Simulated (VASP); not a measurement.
# Gap of NiWO4, level by level, part 2 of 7

Wanted: bands and gap of NiWO4 from one functional after another. The start is a cell from a database of measured crystal structures.

VASP 6.6.1, plane waves and PAW; the level of theory is named at each step.

Still holding for the runs below: The magnetic state follows from one typed start and may not be the lowest. Experiment finds antiferromagnetic order in this phase (below 62 K, arxiv:1705.11137), so this ferromagnetic run describes another state. Spin-orbit coupling is off here; with elements this heavy it splits and shifts levels by tenths of an eV or more.

So far: Starting point; Bands with LDA, k 3×3×3.

## 2. Bands with LDA, k 3×3×3 (continued)

Level of this step: LDA, spin-polarised from a ferromagnetic start; plane waves and PAW (Ni, W, O) (VASP).

Spin down. Electronic bands along the path, in eV, zero at the valence-band top; v1 is the highest filled band, c1 the lowest empty one:

| point | v4 | v3 | v2 | v1 | c1 | c2 | c3 | c4 |
| --- | --- | --- | --- | --- | --- | --- | --- | --- |
| Γ | -0.69 | -0.49 | -0.49 | -0.29 | 0.10 | 0.42 | 0.82 | 1.37 |
| 0.45 of the way | -0.59 | -0.51 | -0.36 | -0.34 | 0.38 | 0.49 | 0.97 | 1.31 |
| Y | -0.55 | -0.55 | -0.28 | -0.28 | 0.68 | 0.68 | 1.16 | 1.16 |
| 0.45 of the way | -0.52 | -0.50 | -0.29 | -0.29 | 0.42 | 0.89 | 0.95 | 1.27 |
| H | -0.46 | -0.46 | -0.26 | -0.25 | 0.51 | 0.51 | 1.11 | 1.11 |
| 0.45 of the way | -0.46 | -0.46 | -0.25 | -0.25 | 0.51 | 0.51 | 1.11 | 1.11 |
| C | -0.46 | -0.46 | -0.25 | -0.25 | 0.51 | 0.51 | 1.11 | 1.11 |
| 0.45 of the way | -0.49 | -0.49 | -0.22 | -0.22 | 0.44 | 0.44 | 0.97 | 0.97 |
| E | -0.48 | -0.48 | -0.20 | -0.20 | 0.45 | 0.45 | 0.69 | 0.69 |
| 0.47 of the way | -0.48 | -0.48 | -0.20 | -0.20 | 0.45 | 0.45 | 0.69 | 0.69 |
| M1 | -0.48 | -0.48 | -0.20 | -0.20 | 0.45 | 0.45 | 0.69 | 0.69 |
| 0.45 of the way | -0.50 | -0.45 | -0.28 | -0.09 | 0.38 | 0.51 | 0.76 | 0.83 |
| A | -0.57 | -0.50 | -0.30 | 0.00 | 0.34 | 0.42 | 0.82 | 0.87 |
| 0.55 of the way | -0.50 | -0.46 | -0.30 | -0.11 | 0.51 | 0.75 | 0.82 | 0.87 |
| X | -0.45 | -0.45 | -0.28 | -0.27 | 0.69 | 0.72 | 0.77 | 1.14 |
| 0.45 of the way | -0.47 | -0.44 | -0.31 | -0.23 | 0.53 | 0.70 | 0.75 | 1.30 |
| H1 | -0.46 | -0.46 | -0.26 | -0.25 | 0.51 | 0.51 | 1.11 | 1.11 |
| jump to M | -0.48 | -0.48 | -0.20 | -0.20 | 0.45 | 0.45 | 0.69 | 0.69 |
| 0.55 of the way | -0.50 | -0.45 | -0.32 | -0.20 | 0.61 | 0.74 | 1.12 | 1.23 |
| D | -0.50 | -0.50 | -0.28 | -0.28 | 1.12 | 1.12 | 1.16 | 1.16 |
| 0.45 of the way | -0.51 | -0.50 | -0.35 | -0.25 | 0.82 | 1.04 | 1.07 | 1.20 |
| Z | -0.56 | -0.48 | -0.32 | -0.24 | 0.71 | 0.72 | 0.98 | 1.17 |
| jump to Y | -0.55 | -0.55 | -0.28 | -0.28 | 0.68 | 0.68 | 1.16 | 1.16 |
| 0.45 of the way | -0.53 | -0.53 | -0.27 | -0.27 | 0.76 | 0.76 | 1.27 | 1.27 |
| D | -0.50 | -0.50 | -0.28 | -0.28 | 1.12 | 1.12 | 1.16 | 1.16 |

Of the projections kept (Ni, W, O), the largest for each band there; the rest of the weight can lie on other orbitals:

| point | v4 | v3 | v2 | v1 | c1 | c2 | c3 | c4 |
| --- | --- | --- | --- | --- | --- | --- | --- | --- |
| Γ | Ni 0.80 | Ni 0.83 | Ni 0.83 | Ni 0.82 | Ni 0.66 | Ni 0.72 | Ni 0.81 | Ni 0.73 |
| Y | Ni 0.91 | Ni 0.91 | Ni 0.81 | Ni 0.81 | Ni 0.79 | Ni 0.79 | Ni 0.64 | Ni 0.64 |
| H | Ni 0.87 | Ni 0.86 | Ni 0.78 | Ni 0.78 | Ni 0.62 | Ni 0.62 | Ni 0.67 | Ni 0.67 |
| C | Ni 0.87 | Ni 0.87 | Ni 0.78 | Ni 0.78 | Ni 0.62 | Ni 0.62 | Ni 0.67 | Ni 0.67 |
| E | Ni 0.89 | Ni 0.89 | Ni 0.80 | Ni 0.80 | Ni 0.64 | Ni 0.64 | Ni 0.72 | Ni 0.72 |
| M1 | Ni 0.89 | Ni 0.89 | Ni 0.80 | Ni 0.80 | Ni 0.64 | Ni 0.64 | Ni 0.72 | Ni 0.72 |

Spin moment in the PAW sphere by atom:

| atom | spin moment in the PAW sphere (μB) |
| --- | --- |
| Ni1 | 1.48 |
| Ni2 | 1.48 |
| W3 | 0.09 |
| W4 | 0.09 |
| O5 | 0.08 |
| O6 | 0.08 |
| O7 | 0.08 |
| O8 | 0.08 |
| O9 | 0.11 |
| O10 | 0.11 |
| O11 | 0.11 |
| O12 | 0.11 |

Force by atom:

| atom | x (eV/Å) | y (eV/Å) | z (eV/Å) | size |
| --- | --- | --- | --- | --- |
| Ni1 | 0.00 | -0.45 | 0.00 | 0.45 |
| Ni2 | 0.00 | 0.45 | 0.00 | 0.45 |
| W3 | 0.00 | -1.07 | 0.00 | 1.07 |
| W4 | 0.00 | 1.07 | 0.00 | 1.07 |
| O5 | -0.51 | 0.07 | 0.55 | 0.75 |
| O6 | 0.51 | 0.07 | -0.55 | 0.75 |
| O7 | 0.51 | -0.07 | -0.55 | 0.75 |
| O8 | -0.51 | -0.07 | 0.55 | 0.75 |
| O9 | 0.44 | 0.48 | 0.53 | 0.84 |
| O10 | -0.44 | 0.48 | -0.53 | 0.84 |
| O11 | -0.44 | -0.48 | -0.53 | 0.84 |
| O12 | 0.44 | -0.48 | 0.53 | 0.84 |

The gap is 0.10 eV, indirect.

## 3. Bands with PBEsol, k 3×3×3

This step: PBEsol, spin-polarised from a ferromagnetic start; plane waves and PAW (Ni, W, O) (VASP 6.6.1).

PBEsol restores the gradient expansion of exchange and is tuned for the cells of solids.

Input file INCAR:

```
SYSTEM = NiWO4
PREC = Accurate
ENCUT = 520
EDIFF = 1E-06
NELM = 100
ISMEAR = 0
SIGMA = 0.02
LREAL = .FALSE.
ALGO = Normal
GGA = PS
NBANDS = 76
ISPIN = 2
MAGMOM = 1 1 0 0 0 0 0 0 0 0 0 0
LASPH = .TRUE.
LMAXMIX = 4
LORBIT = 11
LWAVE = .FALSE.
LCHARG = .FALSE.
KPAR = 2
NCORE = 4
```

Input file POSCAR:

```
NiWO4
1.0
    4.5992000000      0.0000000000      0.0000000000
    0.0000000000      5.6606000000      0.0000000000
   -0.0025691944      0.0000000000      4.9067993274
Ni W O
2 2 8
Direct
    0.5000000000      0.6616000000      0.2500000000
    0.5000000000      0.3384000000      0.7500000000
    0.0000000000      0.1786000000      0.2500000000
    0.0000000000      0.8214000000      0.7500000000
    0.2241000000      0.1105000000      0.9204000000
    0.7759000000      0.1105000000      0.5796000000
    0.7759000000      0.8895000000      0.0796000000
    0.2241000000      0.8895000000      0.4204000000
    0.2644000000      0.3772000000      0.3953000000
    0.7356000000      0.3772000000      0.1047000000
    0.7356000000      0.6228000000      0.6047000000
    0.2644000000      0.6228000000      0.8953000000
```

Input file KPOINTS:

```
Automatic mesh
0
Gamma
3 3 3
0 0 0
```

Input file KPOINTS_OPT:

```
Line mode
12
Line-mode
Reciprocal
  0.00000000   0.00000000   0.00000000 GAMMA
  0.00000000   0.00000000   0.50000000 Y

  0.00000000   0.00000000   0.50000000 Y
 -0.49975475   0.00000000   0.50027917 H

 -0.49975475   0.00000000   0.50027917 H
 -0.50000000   0.00000000   0.50000000 C

 -0.50000000   0.00000000   0.50000000 C
 -0.50000000   0.50000000   0.50000000 E

 -0.50000000   0.50000000   0.50000000 E
 -0.50024525   0.50000000   0.49972083 M1

 -0.50024525   0.50000000   0.49972083 M1
 -0.50000000   0.50000000   0.00000000 A

 -0.50000000   0.50000000   0.00000000 A
 -0.50000000   0.00000000   0.00000000 X

 -0.50000000   0.00000000   0.00000000 X
 -0.50024525   0.00000000   0.49972083 H1

 -0.49975475   0.50000000   0.50027917 M
  0.00000000   0.50000000   0.50000000 D

  0.00000000   0.50000000   0.50000000 D
  0.00000000   0.50000000   0.00000000 Z

  0.00000000   0.00000000   0.50000000 Y
  0.00000000   0.50000000   0.50000000 D
```

Potentials, in the order of the species: Ni, W and O (PBE family, release 64).

Launch:

```bash
mpirun -np 8 vasp_std
```

The log of the run:

```text
[banner, memory and clock lines left out]
running    8 mpi-ranks, on    1 nodes
 distrk:  each k-point on    4 cores,    2 groups
 distr:  one band on    4 cores,    1 groups

 POSCAR found type information on POSCAR NiW O
 POSCAR found :  3 types and      12 ions
 [... a notice as in an earlier step ...]

 LDA part: xc-table for (Slater+PW92), standard interpolation
 POSCAR, INCAR and KPOINTS ok, starting setup
 FFT: planning ... GRIDC
 FFT: planning ... GRID_SOFT
 FFT: planning ... GRID
 WAVECAR not read
 entering main loop
       N       E                     dE             d eps       ncg     rms          rms(c)
DAV:   1     0.801843604696E+03    0.80184E+03   -0.34422E+04  3040   0.115E+03
DAV:   2    -0.955412128093E+01   -0.81140E+03   -0.71545E+03  3200   0.343E+02
DAV:   3    -0.118302754986E+03   -0.10875E+03   -0.10017E+03  3368   0.128E+02
DAV:   4    -0.122312446041E+03   -0.40097E+01   -0.39643E+01  3472   0.268E+01
DAV:   5    -0.122358117666E+03   -0.45672E-01   -0.45654E-01  3464   0.304E+00    0.782E+01
DAV:   6    -0.104861943039E+03    0.17496E+02   -0.53931E+01  4324   0.599E+01    0.360E+01
DAV:   7    -0.103318701955E+03    0.15432E+01   -0.25291E+01  3920   0.978E+01    0.307E+01
DAV:   8    -0.102384289918E+03    0.93441E+00   -0.24770E+01  4268   0.341E+01    0.236E+01
DAV:   9    -0.101398568739E+03    0.98572E+00   -0.21641E+00  4124   0.167E+01    0.267E+00
DAV:  10    -0.101400769004E+03   -0.22003E-02   -0.27657E-01  3584   0.239E+00    0.152E+00
DAV:  11    -0.101401986016E+03   -0.12170E-02   -0.26405E-02  4204   0.142E+00    0.125E+00
DAV:  12    -0.101401786806E+03    0.19921E-03   -0.45366E-03  3760   0.440E-01    0.586E-01
DAV:  13    -0.101401456830E+03    0.32998E-03   -0.95741E-04  3892   0.326E-01    0.239E-01
DAV:  14    -0.101401421491E+03    0.35339E-04   -0.31087E-04  3360   0.762E-02    0.181E-01
DAV:  15    -0.101401417385E+03    0.41057E-05   -0.22050E-05  3860   0.470E-02    0.855E-02
DAV:  16    -0.101401415986E+03    0.13990E-05   -0.21649E-05  4136   0.404E-02    0.122E-02
DAV:  17    -0.101401415589E+03    0.39724E-06   -0.37314E-06  3140   0.207E-02
   1 F= -.10140142E+03 E0= -.10140142E+03  d E =-.428315E-27  mag=     4.0001
 Start KPOINTS_OPT (optional k-point list driver)
k-point batch [1-10\132]
       N       E                     dE             ncg
DAV:   1     0.692216253525E+04    0.11333E+04     3040
DAV:   2    -0.668389009990E+03   -0.75906E+04     3112
DAV:   3    -0.171523487019E+04   -0.10468E+04     3384
DAV:   4    -0.175500130710E+04   -0.39766E+02     3480
DAV:   5    -0.175541694029E+04   -0.41563E+00     3768
DAV:   6    -0.175542658370E+04   -0.96434E-02     3592
DAV:   7    -0.175542700791E+04   -0.42422E-03     4288
DAV:   8    -0.175542701265E+04   -0.47336E-05     2980
DAV:   9    -0.175542701271E+04   -0.65714E-07     2208
[...]
k-point batch [131-132\132]
       N       E                     dE             ncg
DAV:   1     0.151185195300E+05   -0.26840E+04      608
DAV:   2     0.136138196778E+05   -0.15047E+04      624
DAV:   3     0.134061957565E+05   -0.20762E+03      684
DAV:   4     0.133978978974E+05   -0.82979E+01      696
DAV:   5     0.133978096977E+05   -0.88200E-01      744
DAV:   6     0.133978070748E+05   -0.26229E-02      752
DAV:   7     0.133978069701E+05   -0.10473E-03      864
DAV:   8     0.133978069692E+05   -0.89099E-06      632
```

It took 93 s on 8 MPI ranks of Intel Xeon 6975P-C (Granite Rapids), shared host; peak memory 2.1 GiB.

Parts of OUTCAR (step 3):

```text
 Found     10 irreducible k-points:

   NELECT =      80.0000    total number of electrons

 E-fermi :   4.2859

 spin component 1
 k-point     1 :       0.0000    0.0000    0.0000
  band No.  band energies     occupation
    ...
     38       3.1465      1.00000
     39       3.1494      1.00000
     40       3.2034      1.00000
     41       3.2156      1.00000
     42       4.0729      1.00000
     43       6.4204      0.00000
     44       6.5491      0.00000
     45       6.8221      0.00000
     46       6.8321      0.00000
     47       7.5515      0.00000
    ...

 k-point     2 :       0.3333    0.0000    0.0000
  band No.  band energies     occupation
    ...
     38       3.1798      1.00000
     39       3.3738      1.00000
     40       3.3890      1.00000
     41       3.7878      1.00000
     42       3.8670      1.00000
     43       6.4426      0.00000
     44       6.5679      0.00000
     45       6.6049      0.00000
     46       6.8390      0.00000
     47       7.2526      0.00000
    ...

 k-point     3 :       0.0000    0.3333    0.0000
  band No.  band energies     occupation
    ...
     38       3.0793      1.00000
     39       3.3132      1.00000
     40       3.4601      1.00000
     41       3.6050      1.00000
     42       4.1373      1.00000
     43       6.1682      0.00000
     44       6.6052      0.00000
     45       6.7704      0.00000
     46       7.1096      0.00000
     47       7.3693      0.00000
    ...

 k-point     4 :       0.3333    0.3333    0.0000
  band No.  band energies     occupation
    ...
     38       3.2480      1.00000
     39       3.3210      1.00000
     40       3.4963      1.00000
     41       3.5646      1.00000
     42       3.7742      1.00000
     43       6.3219      0.00000
     44       6.6200      0.00000
     45       6.6902      0.00000
     46       7.0839      0.00000
     47       7.2975      0.00000
    ...

  Total       -2.8933846     -1.7105711     -3.9424323      0.0000000      0.0000000      2.9356617
  in kB      -36.2888907    -21.4540182    -49.4460686      0.0000000      0.0000000     36.8191309
  external PRESSURE =     -35.7296592 kB  Pullay stress =       0.0000000 kB

 POSITION                                       TOTAL-FORCE (eV/Angst)
 -----------------------------------------------------------------------------------
      2.29896      3.74505      1.22670        -0.000000     -0.399896      0.000000
      2.29767      1.91555      3.68010        -0.000000      0.399896      0.000000
     -0.00064      1.01098      1.22670        -0.000000     -1.060321      0.000000
     -0.00193      4.64962      3.68010        -0.000000      1.060321      0.000000
      1.02832      0.62550      4.51622        -0.516341     -0.003771      0.591293
      3.56703      0.62550      2.84398         0.516341     -0.003771     -0.591293
      3.56831      5.03510      0.39058         0.516341      0.003771     -0.591293
      1.02960      5.03510      2.06282        -0.516341      0.003771      0.591293
      1.21501      2.13518      1.93966         0.310439      0.427934      0.490026
      3.38290      2.13518      0.51374        -0.310439      0.427934     -0.490026
      3.38162      3.52542      2.96714        -0.310439     -0.427934     -0.490026
      1.21373      3.52542      4.39306         0.310439     -0.427934      0.490026
 -----------------------------------------------------------------------------------
    total drift:                                0.000000      0.000000     -0.000000

  FREE ENERGIE OF THE ION-ELECTRON SYSTEM (eV)
  ---------------------------------------------------
  free  energy   TOTEN  =      -101.4014155890 eV

  energy  without entropy=     -101.4014155890  energy(sigma->0) =     -101.40141559

 total charge
# of ion       s       p       d       tot
------------------------------------------
    1        0.334   0.434   8.171   8.939
    2        0.334   0.434   8.171   8.939
    3        0.711   1.042   4.196   5.949
    4        0.711   1.042   4.196   5.949
    5        1.560   3.458   0.000   5.018
    6        1.560   3.458   0.000   5.018
    7        1.560   3.458   0.000   5.018
    8        1.560   3.458   0.000   5.018
    9        1.568   3.444   0.000   5.012
   10        1.568   3.444   0.000   5.012
   11        1.568   3.444   0.000   5.012
   12        1.568   3.444   0.000   5.012
--------------------------------------------------
tot         14.603  30.559  24.733  69.894

 magnetization (x)
# of ion       s       p       d       tot
------------------------------------------
    1        0.002   0.004   1.519   1.525
    2        0.002   0.004   1.519   1.525
    3        0.005   0.010   0.078   0.093
    4        0.005   0.010   0.078   0.093
    5        0.007   0.063   0.000   0.070
    6        0.007   0.063   0.000   0.070
    7        0.007   0.063   0.000   0.070
    8        0.007   0.063   0.000   0.070
    9        0.011   0.087   0.000   0.098
   10        0.011   0.087   0.000   0.098
   11        0.011   0.087   0.000   0.098
   12        0.011   0.087   0.000   0.098
--------------------------------------------------
tot          0.085   0.628   3.193   3.906

[... 9 parts as in an earlier step ...]

[... 9 further parts left out ...]
```

The PAW data sets were made with PBE, which is usual practice but a small mismatch for other functionals. At this level the cell is under a tension of 3.6 GPa, so at these settings it is away from equilibrium.

Numbers from this step:

```
electronic steps                  : 17
free energy (TOTEN)               : -101.4014 eV
Fermi energy                      : 4.286 eV
pressure                          : -3.573 GPa
least gap on mesh and path        : 0.3044 eV
least direct gap on mesh and path : 0.5759 eV
```

Spin up. The electronic bands at the labelled points (eV, zero at the valence-band top; v1 is the highest filled band, c1 the lowest empty one):

| point | v4 | v3 | v2 | v1 | c1 | c2 | c3 | c4 |
| --- | --- | --- | --- | --- | --- | --- | --- | --- |
| Γ | -1.12 | -1.07 | -1.05 | -0.20 | 2.15 | 2.28 | 2.55 | 2.56 |
| 0.45 of the way | -1.12 | -0.95 | -0.66 | -0.19 | 2.14 | 2.31 | 2.46 | 2.49 |
| Y | -0.91 | -0.91 | -0.27 | -0.27 | 2.14 | 2.14 | 2.46 | 2.46 |
| 0.45 of the way | -1.02 | -0.80 | -0.54 | -0.19 | 2.01 | 2.28 | 2.40 | 2.69 |
| H | -0.64 | -0.64 | -0.43 | -0.43 | 2.25 | 2.25 | 2.55 | 2.55 |
| 0.45 of the way | -0.64 | -0.64 | -0.43 | -0.43 | 2.25 | 2.25 | 2.55 | 2.55 |
| C | -0.64 | -0.64 | -0.43 | -0.43 | 2.25 | 2.25 | 2.55 | 2.55 |
| 0.45 of the way | -0.79 | -0.79 | -0.51 | -0.51 | 2.23 | 2.23 | 2.63 | 2.63 |
| E | -1.00 | -1.00 | -0.69 | -0.69 | 2.20 | 2.20 | 2.76 | 2.76 |
| 0.47 of the way | -1.00 | -1.00 | -0.69 | -0.69 | 2.20 | 2.20 | 2.76 | 2.76 |
| M1 | -1.00 | -1.00 | -0.69 | -0.69 | 2.20 | 2.20 | 2.76 | 2.76 |
| 0.45 of the way | -1.05 | -0.82 | -0.71 | -0.63 | 1.97 | 2.50 | 2.68 | 2.69 |
| A | -0.98 | -0.82 | -0.82 | -0.66 | 2.23 | 2.24 | 2.50 | 2.88 |
| 0.55 of the way | -0.84 | -0.79 | -0.67 | -0.57 | 2.21 | 2.22 | 2.42 | 2.74 |
| X | -0.83 | -0.81 | -0.61 | -0.23 | 2.18 | 2.22 | 2.34 | 2.68 |
| 0.45 of the way | -0.78 | -0.72 | -0.62 | -0.22 | 2.13 | 2.37 | 2.39 | 2.58 |
| H1 | -0.64 | -0.64 | -0.43 | -0.43 | 2.25 | 2.25 | 2.55 | 2.55 |
| jump to M | -1.00 | -1.00 | -0.69 | -0.69 | 2.20 | 2.20 | 2.76 | 2.76 |
| 0.55 of the way | -1.01 | -0.72 | -0.34 | -0.26 | 2.05 | 2.17 | 2.54 | 2.65 |
| D | -0.49 | -0.49 | -0.43 | -0.43 | 2.10 | 2.10 | 2.59 | 2.59 |
| 0.45 of the way | -0.74 | -0.59 | -0.47 | -0.26 | 1.94 | 2.46 | 2.48 | 2.62 |
| Z | -0.92 | -0.71 | -0.63 | -0.10 | 1.77 | 2.48 | 2.67 | 2.72 |
| jump to Y | -0.91 | -0.91 | -0.27 | -0.27 | 2.14 | 2.14 | 2.46 | 2.46 |
| 0.45 of the way | -0.97 | -0.97 | -0.22 | -0.22 | 2.14 | 2.14 | 2.52 | 2.52 |
| D | -0.49 | -0.49 | -0.43 | -0.43 | 2.10 | 2.10 | 2.59 | 2.59 |

Of the projections kept (Ni, W, O), the largest for each band there; the rest of the weight can lie on other orbitals:

| point | v4 | v3 | v2 | v1 | c1 | c2 | c3 | c4 |
| --- | --- | --- | --- | --- | --- | --- | --- | --- |
| Γ | Ni 0.67 | O 0.52 | Ni 0.72 | Ni 0.55 | W 0.71 | W 0.71 | W 0.67 | W 0.62 |
| Y | Ni 0.57 | Ni 0.57 | Ni 0.52 | Ni 0.52 | W 0.63 | W 0.63 | W 0.67 | W 0.67 |
| H | Ni 0.52 | Ni 0.52 | Ni 0.54 | Ni 0.54 | W 0.68 | W 0.68 | W 0.64 | W 0.64 |
| C | Ni 0.52 | Ni 0.52 | Ni 0.54 | Ni 0.54 | W 0.68 | W 0.68 | W 0.65 | W 0.65 |
| E | Ni 0.62 | Ni 0.62 | Ni 0.52 | Ni 0.52 | W 0.76 | W 0.76 | W 0.58 | W 0.58 |
| M1 | Ni 0.62 | Ni 0.62 | Ni 0.52 | Ni 0.52 | W 0.76 | W 0.76 | W 0.58 | W 0.58 |

Spin down. Electronic bands along the path, in eV, zero at the valence-band top; v1 is the highest filled band, c1 the lowest empty one:

| point | v4 | v3 | v2 | v1 | c1 | c2 | c3 | c4 |
| --- | --- | --- | --- | --- | --- | --- | --- | --- |
| Γ | -0.71 | -0.52 | -0.48 | -0.32 | 0.30 | 0.67 | 1.11 | 1.64 |
| 0.45 of the way | -0.62 | -0.53 | -0.39 | -0.37 | 0.61 | 0.75 | 1.26 | 1.58 |
| Y | -0.58 | -0.58 | -0.30 | -0.30 | 0.96 | 0.96 | 1.40 | 1.40 |
| 0.45 of the way | -0.55 | -0.53 | -0.31 | -0.30 | 0.65 | 1.15 | 1.23 | 1.52 |
| H | -0.49 | -0.49 | -0.25 | -0.25 | 0.71 | 0.71 | 1.36 | 1.36 |
| 0.45 of the way | -0.49 | -0.49 | -0.25 | -0.25 | 0.71 | 0.71 | 1.36 | 1.36 |
| C | -0.49 | -0.49 | -0.25 | -0.25 | 0.71 | 0.71 | 1.36 | 1.36 |
| 0.45 of the way | -0.52 | -0.52 | -0.22 | -0.22 | 0.66 | 0.66 | 1.22 | 1.22 |
| E | -0.52 | -0.52 | -0.21 | -0.21 | 0.67 | 0.67 | 0.95 | 0.95 |
| 0.47 of the way | -0.52 | -0.52 | -0.21 | -0.21 | 0.67 | 0.67 | 0.95 | 0.95 |
| M1 | -0.52 | -0.52 | -0.21 | -0.21 | 0.67 | 0.67 | 0.95 | 0.95 |
| 0.45 of the way | -0.54 | -0.48 | -0.29 | -0.11 | 0.58 | 0.76 | 1.01 | 1.12 |
| A | -0.60 | -0.53 | -0.34 | 0.00 | 0.58 | 0.64 | 1.10 | 1.15 |
| 0.55 of the way | -0.53 | -0.48 | -0.34 | -0.13 | 0.75 | 0.99 | 1.07 | 1.13 |
| X | -0.49 | -0.49 | -0.30 | -0.29 | 0.92 | 0.98 | 1.03 | 1.37 |
| 0.45 of the way | -0.51 | -0.48 | -0.32 | -0.25 | 0.76 | 0.93 | 1.00 | 1.57 |
| H1 | -0.49 | -0.49 | -0.25 | -0.25 | 0.71 | 0.71 | 1.36 | 1.36 |
| jump to M | -0.52 | -0.52 | -0.21 | -0.21 | 0.67 | 0.67 | 0.95 | 0.95 |
| 0.55 of the way | -0.54 | -0.46 | -0.35 | -0.23 | 0.87 | 0.98 | 1.37 | 1.49 |
| D | -0.54 | -0.54 | -0.31 | -0.31 | 1.39 | 1.39 | 1.43 | 1.43 |
| 0.45 of the way | -0.54 | -0.54 | -0.39 | -0.28 | 1.07 | 1.29 | 1.33 | 1.45 |
| Z | -0.59 | -0.48 | -0.36 | -0.27 | 0.95 | 0.97 | 1.25 | 1.38 |
| jump to Y | -0.58 | -0.58 | -0.30 | -0.30 | 0.96 | 0.96 | 1.40 | 1.40 |
| 0.45 of the way | -0.57 | -0.57 | -0.30 | -0.30 | 1.03 | 1.03 | 1.52 | 1.52 |
| D | -0.54 | -0.54 | -0.31 | -0.31 | 1.39 | 1.39 | 1.43 | 1.43 |

Of the projections kept (Ni, W, O), the largest for each band there; the rest of the weight can lie on other orbitals:

| point | v4 | v3 | v2 | v1 | c1 | c2 | c3 | c4 |
| --- | --- | --- | --- | --- | --- | --- | --- | --- |
| Γ | Ni 0.79 | Ni 0.83 | Ni 0.85 | Ni 0.80 | Ni 0.62 | Ni 0.72 | Ni 0.81 | Ni 0.75 |
| Y | Ni 0.91 | Ni 0.91 | Ni 0.79 | Ni 0.79 | Ni 0.79 | Ni 0.79 | Ni 0.63 | Ni 0.63 |
| H | Ni 0.86 | Ni 0.86 | Ni 0.76 | Ni 0.76 | Ni 0.61 | Ni 0.60 | Ni 0.67 | Ni 0.67 |
| C | Ni 0.86 | Ni 0.86 | Ni 0.77 | Ni 0.77 | Ni 0.60 | Ni 0.60 | Ni 0.67 | Ni 0.67 |
| E | Ni 0.90 | Ni 0.90 | Ni 0.78 | Ni 0.78 | Ni 0.63 | Ni 0.63 | Ni 0.71 | Ni 0.71 |
| M1 | Ni 0.89 | Ni 0.89 | Ni 0.78 | Ni 0.78 | Ni 0.63 | Ni 0.63 | Ni 0.71 | Ni 0.71 |

Spin moment in the PAW sphere by atom:

| atom | spin moment in the PAW sphere (μB) |
| --- | --- |
| Ni1 | 1.52 |
| Ni2 | 1.52 |
| W3 | 0.09 |
| W4 | 0.09 |
| O5 | 0.07 |
| O6 | 0.07 |
| O7 | 0.07 |
| O8 | 0.07 |
| O9 | 0.10 |
| O10 | 0.10 |
| O11 | 0.10 |
| O12 | 0.10 |

Force by atom:

| atom | x (eV/Å) | y (eV/Å) | z (eV/Å) | size |
| --- | --- | --- | --- | --- |
| Ni1 | 0.00 | -0.40 | 0.00 | 0.40 |
| Ni2 | 0.00 | 0.40 | 0.00 | 0.40 |
| W3 | 0.00 | -1.06 | 0.00 | 1.06 |
| W4 | 0.00 | 1.06 | 0.00 | 1.06 |
| O5 | -0.52 | 0.00 | 0.59 | 0.79 |
| O6 | 0.52 | 0.00 | -0.59 | 0.79 |
| O7 | 0.52 | 0.00 | -0.59 | 0.79 |
| O8 | -0.52 | 0.00 | 0.59 | 0.79 |
| O9 | 0.31 | 0.43 | 0.49 | 0.72 |
| O10 | -0.31 | 0.43 | -0.49 | 0.72 |
| O11 | -0.31 | -0.43 | -0.49 | 0.72 |
| O12 | 0.31 | -0.43 | 0.49 | 0.72 |

The gap is 0.30 eV, indirect. Against LDA that is +0.21 eV; the cost is about the same.

(Part 2 of 7 ends here.)

[Lines on the potential files, build, host, timing and source positions are cut from VASP's logs without a mark.]

[Logs are printed without paths, hosts, clocks, repeated set-up lines and the standing remarks that a program may print on its own settings, such as how far it seeks lower states.]

[Hosts, paths, dates, database ids (printed as entryN), source tags and the programs' standing remarks are cut or masked in the printed files.]

[A measured line is paired with the nearest computed mode of its activity, which favours agreement.]

[In band tables of VASP the shares of atoms and orbitals are scaled to a sum of 1 inside the atoms' spheres.]
